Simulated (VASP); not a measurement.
# AgAu (P-6m2) in VASP: a series of runs

The runs below take AgAu through single point, with r2SCAN.

Everything below comes from runs of VASP 6.6.1. Logs are shortened: lines on timing, memory, paths and dates and some standing lists are left out, and cuts for length are marked.

## Step 1: The cell of the first run

The structure is hexagonal, space group P-6m2 (No. 187). Conventional cell: a = 2.935 Å, b = 2.935 Å, c = 4.697 Å, α = 90.00°, β = 90.00°, γ = 120.00°. Within 3.8 Å of Ag (site symmetry -6m2) lie 6 Au at 2.90 Å and 6 Ag at 2.94 Å. Within 3.8 Å of Au (site symmetry -6m2) lie 6 Ag at 2.90 Å and 6 Au at 2.94 Å.

## Step 2: Single point, r2SCAN

File POSCAR:

```
AgAu
1.0
    2.9351700000      0.0000000000      0.0000000000
   -1.4675800000      2.5419300000      0.0000000000
    0.0000000000      0.0000000000      4.6969100000
Ag Au
1 1
Direct
    0.0000000000      0.0000000000      0.5000000000
    0.6666666667      0.3333333333      0.0000000000
```

File INCAR.step1:

```
PREC = Accurate
ENCUT = 550
ISMEAR = -1
SIGMA = 0.1
LREAL = False
LASPH = True
NELM = 120
NBANDS = 18
GGA = PE
ALGO = Normal
EDIFF = 1E-5
LWAVE = True
LCHARG = False
GGA_COMPAT = False
```

File INCAR.step2:

```
PREC = Accurate
ENCUT = 550
EDIFF = 1E-6
ISMEAR = -1
SIGMA = 0.1
LREAL = False
LASPH = True
NELM = 120
ALGO = Normal
ISIF = 2
LWAVE = False
LCHARG = False
METAGGA = R2SCAN
LMIXTAU = True
NBANDS = 18
ISTART = 1
GGA_COMPAT = False
```

File KPOINTS:

```
regular mesh
0
Gamma
  4 4 2
```

Potentials or basis: VASP PAW PBE potentials, release 64 (Ag, Au).

The run is started by

```bash
> cat potpaw_PBE.64/Ag/POTCAR potpaw_PBE.64/Au/POTCAR > POTCAR
> cp INCAR.step1 INCAR
> mpirun -np 1 vasp_std > vasp.out
> cp INCAR.step2 INCAR
> mpirun -np 1 vasp_std > vasp.out
```

OUTCAR:

```text
PREC = Accurate
   ENCUT = 550
   EDIFF = 1E-6
   ISMEAR = -1
   LREAL = False
   LASPH = True
   NELM = 120
   ISIF = 2
   METAGGA = R2SCAN
   ISTART = 1

 ion  position               nearest neighbor table
   1  0.000  0.000  0.500-   2 2.90   2 2.90   2 2.90   2 2.90   2 2.90   2 2.90
   2  0.667  0.333  0.000-   1 2.90   1 2.90   1 2.90   1 2.90   1 2.90   1 2.90

  LATTYP: Found a hexagonal cell.
 ALAT       =     2.9351700000
 C/A-ratio  =     1.6002173639

  Lattice vectors:

 A1 = (   2.9351700000,   0.0000000000,   0.0000000000)
 A2 = (  -1.4675800000,   2.5419300000,   0.0000000000)
 A3 = (   0.0000000000,   0.0000000000,   4.6969100000)

Analysis of symmetry for initial positions (statically):
=====================================================================
 Subroutine PRICEL returns:
 Original cell was already a primitive cell.

 Routine SETGRP: Setting up the symmetry group for a
 hexagonal supercell.

 Subroutine GETGRP returns: Found 12 space group operations
 (whereof 12 operations were pure point group operations)
 out of a pool of 24 trial point group operations.

The static configuration has the point symmetry D_3h.

Analysis of symmetry for dynamics (positions and initial velocities):
=====================================================================
 Subroutine PRICEL returns:
 Original cell was already a primitive cell.

 Routine SETGRP: Setting up the symmetry group for a
 hexagonal supercell.

 Subroutine GETGRP returns: Found 12 space group operations
 (whereof 12 operations were pure point group operations)
 out of a pool of 24 trial point group operations.

The dynamic configuration has the point symmetry D_3h.

 Subroutine INISYM returns: Found 12 space group operations
 (whereof 12 operations are pure point group operations),
 and found     1 'primitive' translations

----------------------------------------------------------------------------------------

                                     Primitive cell

  volume of cell :      35.0436

  direct lattice vectors                    reciprocal lattice vectors
     2.935170000  0.000000000  0.000000000     0.340695769  0.196700262  0.000000000
    -1.467580000  2.541930000  0.000000000     0.000000000  0.393401864  0.000000000
     0.000000000  0.000000000  4.696910000     0.000000000  0.000000000  0.212905932

  length of vectors
[... 60 lines left out ...]
   LNONCOLLINEAR =      F non collinear calculations
   LSORBIT =      F    spin-orbit coupling
   LASPH  =      T    aspherical Exc in radial PAW
   ENCUT  =  550.0 eV  40.42 Ry    6.36 a.u.   5.61  5.61  8.98*2*pi/ulx,y,z
   NELM   =    120;   NELMIN=  2; NELMDL=  0     # of ELM steps
   EDIFF  = 0.1E-05   stopping-criterion for ELM
   LREAL  =      F    real-space projection
   EDIFFG = 0.1E-04   stopping-criterion for IOM
   NSW    =      0    number of steps for IOM
   IBRION =     -1    ionic relax: 0-MD 1-quasi-New 2-CG
   NFREE  =      0    steps in history (QN), initial steepest desc. (CG)
   ISIF   =      2    stress and relaxation
   ISYM   =      2    0-nonsym 1-usesym 2-fastsym
   POTIM  = 0.5000    time-step for ionic-motion
   TEBEG  =    0.0;   TEEND  =   0.0 temperature during run
   PSTRESS=    0.0 pullay stress
   NELECT =      22.0000    total number of electrons
   NUPDOWN=      -1.0000    fix difference up-down
   EMIN   =  10.00;   EMAX   =-10.00  energy-range for DOS
   EFERMI =   0.00;   METHOD = LEGACY
   ISMEAR =    -1;   SIGMA  =   0.10  broadening in eV -4-tet -1-fermi 0-gaus
   EFERMI_NEDOS =   21; number of points for ismear=-14 and -15
   IALGO  =     38    algorithm
   IMIX   =      4    mixing-type and parameters
     AMIX     =   0.40;   BMIX     =  1.00
     AMIX_MAG =   1.60;   BMIX_MAG =  1.00
  volume/ion in A,a.u.               =      17.52       118.24
  Fermi-wavevector in a.u.,A,eV,Ry     =   1.401778  2.648977 26.735212  1.964983
  Thomas-Fermi vector in A             =   2.524606
   LORBIT       =      0    0 simple, 1 ext, 2 COOP (PROOUT), +10 PAW based schemes
   METAGGA = R2SCAN    functional components
   LHFCALC =     F    Hartree Fock is set to
   AEXX    =    0.0000 exact exchange contribution
   IVDW    =     0    specifies the selected vdW correction
   LEPSILON=     F    determine dielectric tensor
   LRPA    =     F    only Hartree local field effects (RPA)
 non-spin polarized calculation
  energy-cutoff  :      550.00
  volume of cell :       35.04
 maximum number of plane-waves:      1038
 NGX is ok and might be reduce to    24
   NGX = 11   NGY = 11   NGZ = 17

 number of electron      22.0000008 magnetization

 Free energy of the ion-electron system (eV)
  ---------------------------------------------------
  ext. energy  EPLUGINS =         0.00000000
  ---------------------------------------------------
  free energy    TOTEN  =       -71.88429874 eV

  energy without entropy =      -71.86023492  energy(sigma->0) =      -71.87226683

 E-fermi :   8.8954     XC(G=0): -13.0928

 val. band max:        8.5448015090   @ k =   0.5000   0.0000   0.0000
 cond. band min:       9.0572294705   @ k =   0.5000   0.0000   0.5000
 fundamental gap:      0.5124279615
 Fermi energy:         8.8953562141

 k-point     1 :       0.0000    0.0000    0.0000
  band No.  band energies     occupation
      1      -0.4794      2.00000
      2       1.7208      2.00000
      3       3.5894      2.00000
      4       3.5894      2.00000
      5       3.6620      2.00000
      6       4.0242      2.00000
[... 145 lines left out ...]
      5       3.7600      2.00000
      6       3.7778      2.00000
[... 10 lines left out ...]
     17      23.6606      0.00000
     18      23.8730      0.00000

------------------------ aborting loop because EDIFF is reached ----------------------------------------

  FORCE on cell =-STRESS in cart. coord.  units (eV):
  Direction    XX          YY          ZZ          XY          YZ          ZX
  --------------------------------------------------------------------------------------
  -------------------------------------------------------------------------------------
  Total        0.1974188      0.1974185     -0.0399170      0.0000004     -0.0000000      0.0000000
  in kB        9.0258899      9.0258773     -1.8249857      0.0000178     -0.0000000      0.0000000
  external PRESSURE =       5.4089272 kB  Pullay stress =       0.0000000 kB

 VOLUME and BASIS-vectors are now :
 -----------------------------------------------------------------------------
  energy-cutoff  :      550.00
  volume of cell :       35.04
      direct lattice vectors                 reciprocal lattice vectors
     2.935170000  0.000000000  0.000000000     0.340695769  0.196700262  0.000000000
    -1.467580000  2.541930000  0.000000000     0.000000000  0.393401864  0.000000000
     0.000000000  0.000000000  4.696910000     0.000000000  0.000000000  0.212905932

 POSITION                                       TOTAL-FORCE (eV/Angst)
 -----------------------------------------------------------------------------------
      0.00000      0.00000      2.34845        -0.000000      0.000000      0.000000
      1.46759      0.84731      0.00000         0.000000      0.000000      0.000000
 -----------------------------------------------------------------------------------
    total drift:                                0.000007      0.000003      0.000000

  FREE ENERGIE OF THE ION-ELECTRON SYSTEM (eV)
  ---------------------------------------------------
  free  energy   TOTEN  =       -71.8842987372 eV

  energy  without entropy=      -71.8602349205  energy(sigma->0) =      -71.87226683
```

OUTCAR.step1:

```text
PREC = Accurate
   ENCUT = 550
   ISMEAR = -1
   LREAL = False
   LASPH = True
[... 371 lines left out ...]
      0.00000      0.00000      2.34845         0.000000      0.000000      0.000000
      1.46759      0.84731      0.00000        -0.000000      0.000000      0.000000
 -----------------------------------------------------------------------------------
    total drift:                                0.000007      0.000002      0.000000

  FREE ENERGIE OF THE ION-ELECTRON SYSTEM (eV)
  ---------------------------------------------------
  free  energy   TOTEN  =        -5.8470082548 eV

  energy  without entropy=       -5.8226845433  energy(sigma->0) =       -5.83484640
```

OSZICAR.step1:

```text
N       E                     dE             d eps       ncg     rms          rms(c)
DAV:   1     0.129143105181E+03    0.12914E+03   -0.11996E+04   288   0.125E+03
DAV:   2    -0.408372483010E+01   -0.13323E+03   -0.12722E+03   308   0.271E+02
DAV:   3    -0.633836710062E+01   -0.22546E+01   -0.22470E+01   370   0.380E+01
DAV:   4    -0.634511573025E+01   -0.67486E-02   -0.67477E-02   320   0.210E+00
DAV:   5    -0.634517454077E+01   -0.58811E-04   -0.58809E-04   334   0.206E-01    0.950E+00
DAV:   6    -0.587449555881E+01    0.47068E+00   -0.10612E+00   304   0.976E+00    0.623E+00
DAV:   7    -0.585117666938E+01    0.23319E-01   -0.45353E-02   320   0.227E+00    0.310E+00
DAV:   8    -0.584717409665E+01    0.40026E-02   -0.56279E-03   298   0.951E-01    0.199E-01
DAV:   9    -0.584700522132E+01    0.16888E-03   -0.61181E-04   310   0.425E-01    0.620E-02
DAV:  10    -0.584700825483E+01   -0.30335E-05   -0.89253E-05   306   0.697E-02
   1 F= -.58470083E+01 E0= -.58348464E+01  d E =-.243237E-01
```

Wall time 17 s (1 thread of Intel Xeon 8481C, shared host); peak memory 0.16 GiB.

Results:

| Quantity | Value |
| --- | --- |
| Free energy | -71.8843 eV |
| Pressure | 0.5 GPa |
| Band gap on the k mesh | zero (bands 11 and 12 overlap by 3.62 eV) |

Caveat: the k points lie up to 0.67 Å⁻¹ apart, too coarse for converged energies and pressures of a metal; the PAW data sets were made with another functional, which shifts forces and pressure a little; spin-orbit coupling is left out, which moves the levels of the heavy elements.

## Step 3: Single point, r2SCAN

POSCAR is that of step 2.

File INCAR.step1:

```
SYSTEM = AgAu
PREC     = Accurate       ! precision mode
ENCUT    = 550            ! plane-wave cutoff, eV
ISMEAR   = -1             ! smearing method
SIGMA    = 0.1            ! smearing width, eV
LREAL    = .False.        ! projectors in reciprocal space
LASPH    = .True.         ! aspherical terms in the spheres
NELM     = 120            ! most SCF steps
NBANDS   = 18             ! bands
GGA      = PE             ! functional
ALGO     = Normal         ! electronic algorithm
EDIFF    = 1E-5           ! SCF threshold, eV
LWAVE    = .True.         ! write WAVECAR
LCHARG   = .False.        ! write CHGCAR
GGA_COMPAT= .False.
```

File INCAR.step2:

```
SYSTEM = AgAu
PREC     = Accurate       ! precision mode
ENCUT    = 550            ! plane-wave cutoff, eV
EDIFF    = 1E-6           ! SCF threshold, eV
ISMEAR   = -1             ! smearing method
SIGMA    = 0.1            ! smearing width, eV
LREAL    = .False.        ! projectors in reciprocal space
LASPH    = .True.         ! aspherical terms in the spheres
NELM     = 120            ! most SCF steps
ALGO     = Normal         ! electronic algorithm
ISIF     = 2              ! what is computed and relaxed
LWAVE    = .False.        ! write WAVECAR
LCHARG   = .True.         ! write CHGCAR
METAGGA  = R2SCAN         ! meta-GGA
LMIXTAU  = .True.       
LELF     = .True.         ! ELF
LVHAR    = .True.       
NBANDS   = 18             ! bands
ISTART   = 1            
GGA_COMPAT= .False.
```

File KPOINTS:

```
Automatic mesh
0
Gamma
  8 8 4
  0 0 0
```

Potentials or basis: VASP PAW PBE potentials, release 64 (Ag, Au).

The run is started by

```bash
> cat potpaw_PBE.64/Ag/POTCAR potpaw_PBE.64/Au/POTCAR > POTCAR
> cp INCAR.step1 INCAR
> mpirun -np 1 vasp_std > vasp.out
> cp INCAR.step2 INCAR
> mpirun -np 1 vasp_std > vasp.out
```

Wall time 38 s (1 thread of Intel Xeon 8481C, shared host); peak memory 0.18 GiB.

Results (log left out):

```yaml
Free_energy: -72.0277 eV
Pressure: -0.1 GPa
Band_gap_on_the_k_mesh: zero (bands 11 and 12 overlap by 6.14 eV)
```

Stress tensor (GPa, compression positive):
```
-0.19  0.00  0.00
 0.00 -0.19  0.00
 0.00  0.00  0.20
```

Levels at points of the mesh, in eV from the Fermi level:
```csv
k point,band 9,band 10,band 11,band 12,band 13,band 14
"(0.00, 0.00, 0.00)",-4.17,-2.69,-2.69,-0.20,3.74,15.62
"(0.50, 0.00, 0.00)",-2.48,-2.01,0.19,1.44,6.80,7.59
"(0.00, 0.00, 0.50)",-3.41,-3.41,-2.87,-2.87,11.65,12.44
"(0.50, 0.00, 0.50)",-2.67,-2.00,0.69,0.93,3.46,5.23
```

Caveat: the PAW data sets were made with another functional, which shifts forces and pressure a little; spin-orbit coupling is left out, which moves the levels of the heavy elements.

The gap in the log of VASP goes by the Fermi energy; the results here count the filled bands.